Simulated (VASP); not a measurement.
# Y8As7 (a cell with a defect): single point with PBE

Y8As7 (a cell with a defect):

```
CELL_PARAMETERS angstrom
0.00000 5.84828 5.84828
5.84828 0.00000 5.84828
5.84828 5.84828 0.00000
ATOMIC_POSITIONS crystal
Y 0.99710 0.99630 0.00279
Y 0.00007 0.99928 0.49982
Y 0.99711 0.50226 0.00278
Y 0.99710 0.50226 0.49682
Y 0.50307 0.99629 0.00279
Y 0.50307 0.99630 0.49682
Y 0.50007 0.49928 0.99982
Y 0.50307 0.50227 0.49682
As 0.25008 0.24928 0.24981
As 0.75008 0.74928 0.74981
As 0.25008 0.74929 0.24980
As 0.25008 0.74929 0.74979
As 0.75009 0.24929 0.24980
As 0.75008 0.24929 0.74981
As 0.75008 0.74929 0.24981
```

```yaml
Program: VASP 6.6.1
Task: single point
Functional: PBE
Potentials_or_basis: VASP PAW PBE potentials, release 64 (Y_sv, As)
Cutoff: 520 eV
k_mesh: 2 × 2 × 2
Occupations: gaussian, width 0.1 eV
Spin: no spin polarisation
```

* Pressure: -1.6 GPa
* Largest force: 0.007 eV/Å
* Band gap on the k mesh: none (metal or under the smearing width)

Forces on the atoms (eV/Å):
```
Y    0.002  0.000  0.007
Y    0.002  0.000  0.003
Y   -0.002  0.000  0.002
Y    0.002  0.004  0.002
Y    0.002 -0.004  0.002
Y    0.007  0.000  0.002
Y    0.002  0.000  0.003
Y    0.002  0.000 -0.002
As  -0.003  0.000 -0.003
As  -0.003  0.000 -0.002
As  -0.002  0.000 -0.003
As  -0.002  0.000 -0.003
As  -0.003  0.000 -0.003
As  -0.003  0.000 -0.003
As  -0.003  0.000 -0.002
```

Levels at points of the mesh, in eV from the Fermi level:
| k point | band 59 | band 60 | band 61 | band 62 | band 63 | band 64 |
| --- | --- | --- | --- | --- | --- | --- |
| (0.00, 0.00, 0.00) | -0.62 | -0.62 | -0.62 | -0.21 | -0.21 | -0.21 |
| (0.50, 0.00, 0.00) | -1.48 | -1.48 | -0.28 | 0.09 | 0.91 | 0.91 |
| (0.00, 0.50, 0.00) | -1.48 | -1.48 | -0.28 | 0.09 | 0.91 | 0.91 |
| (0.00, 0.00, 0.50) | -1.48 | -1.48 | -0.28 | 0.09 | 0.91 | 0.91 |
| (0.50, 0.50, 0.50) | -1.48 | -1.48 | -0.28 | 0.09 | 0.91 | 0.91 |
| (0.50, 0.50, 0.00) | -0.84 | -0.84 | -0.32 | 0.06 | 0.13 | 0.63 |
| (0.00, 0.50, 0.50) | -0.84 | -0.84 | -0.32 | 0.06 | 0.13 | 0.63 |
| (0.50, 0.00, 0.50) | -0.84 | -0.84 | -0.32 | 0.06 | 0.13 | 0.63 |

Wall time 16 min on 1 thread of AMD EPYC 9R45 96-Core Processor (Zen 5) (shared host), peak memory 0.66 GiB.

Caveat: the k mesh is coarse (spacing up to 0.47 Å⁻¹), so the values aren't converged.
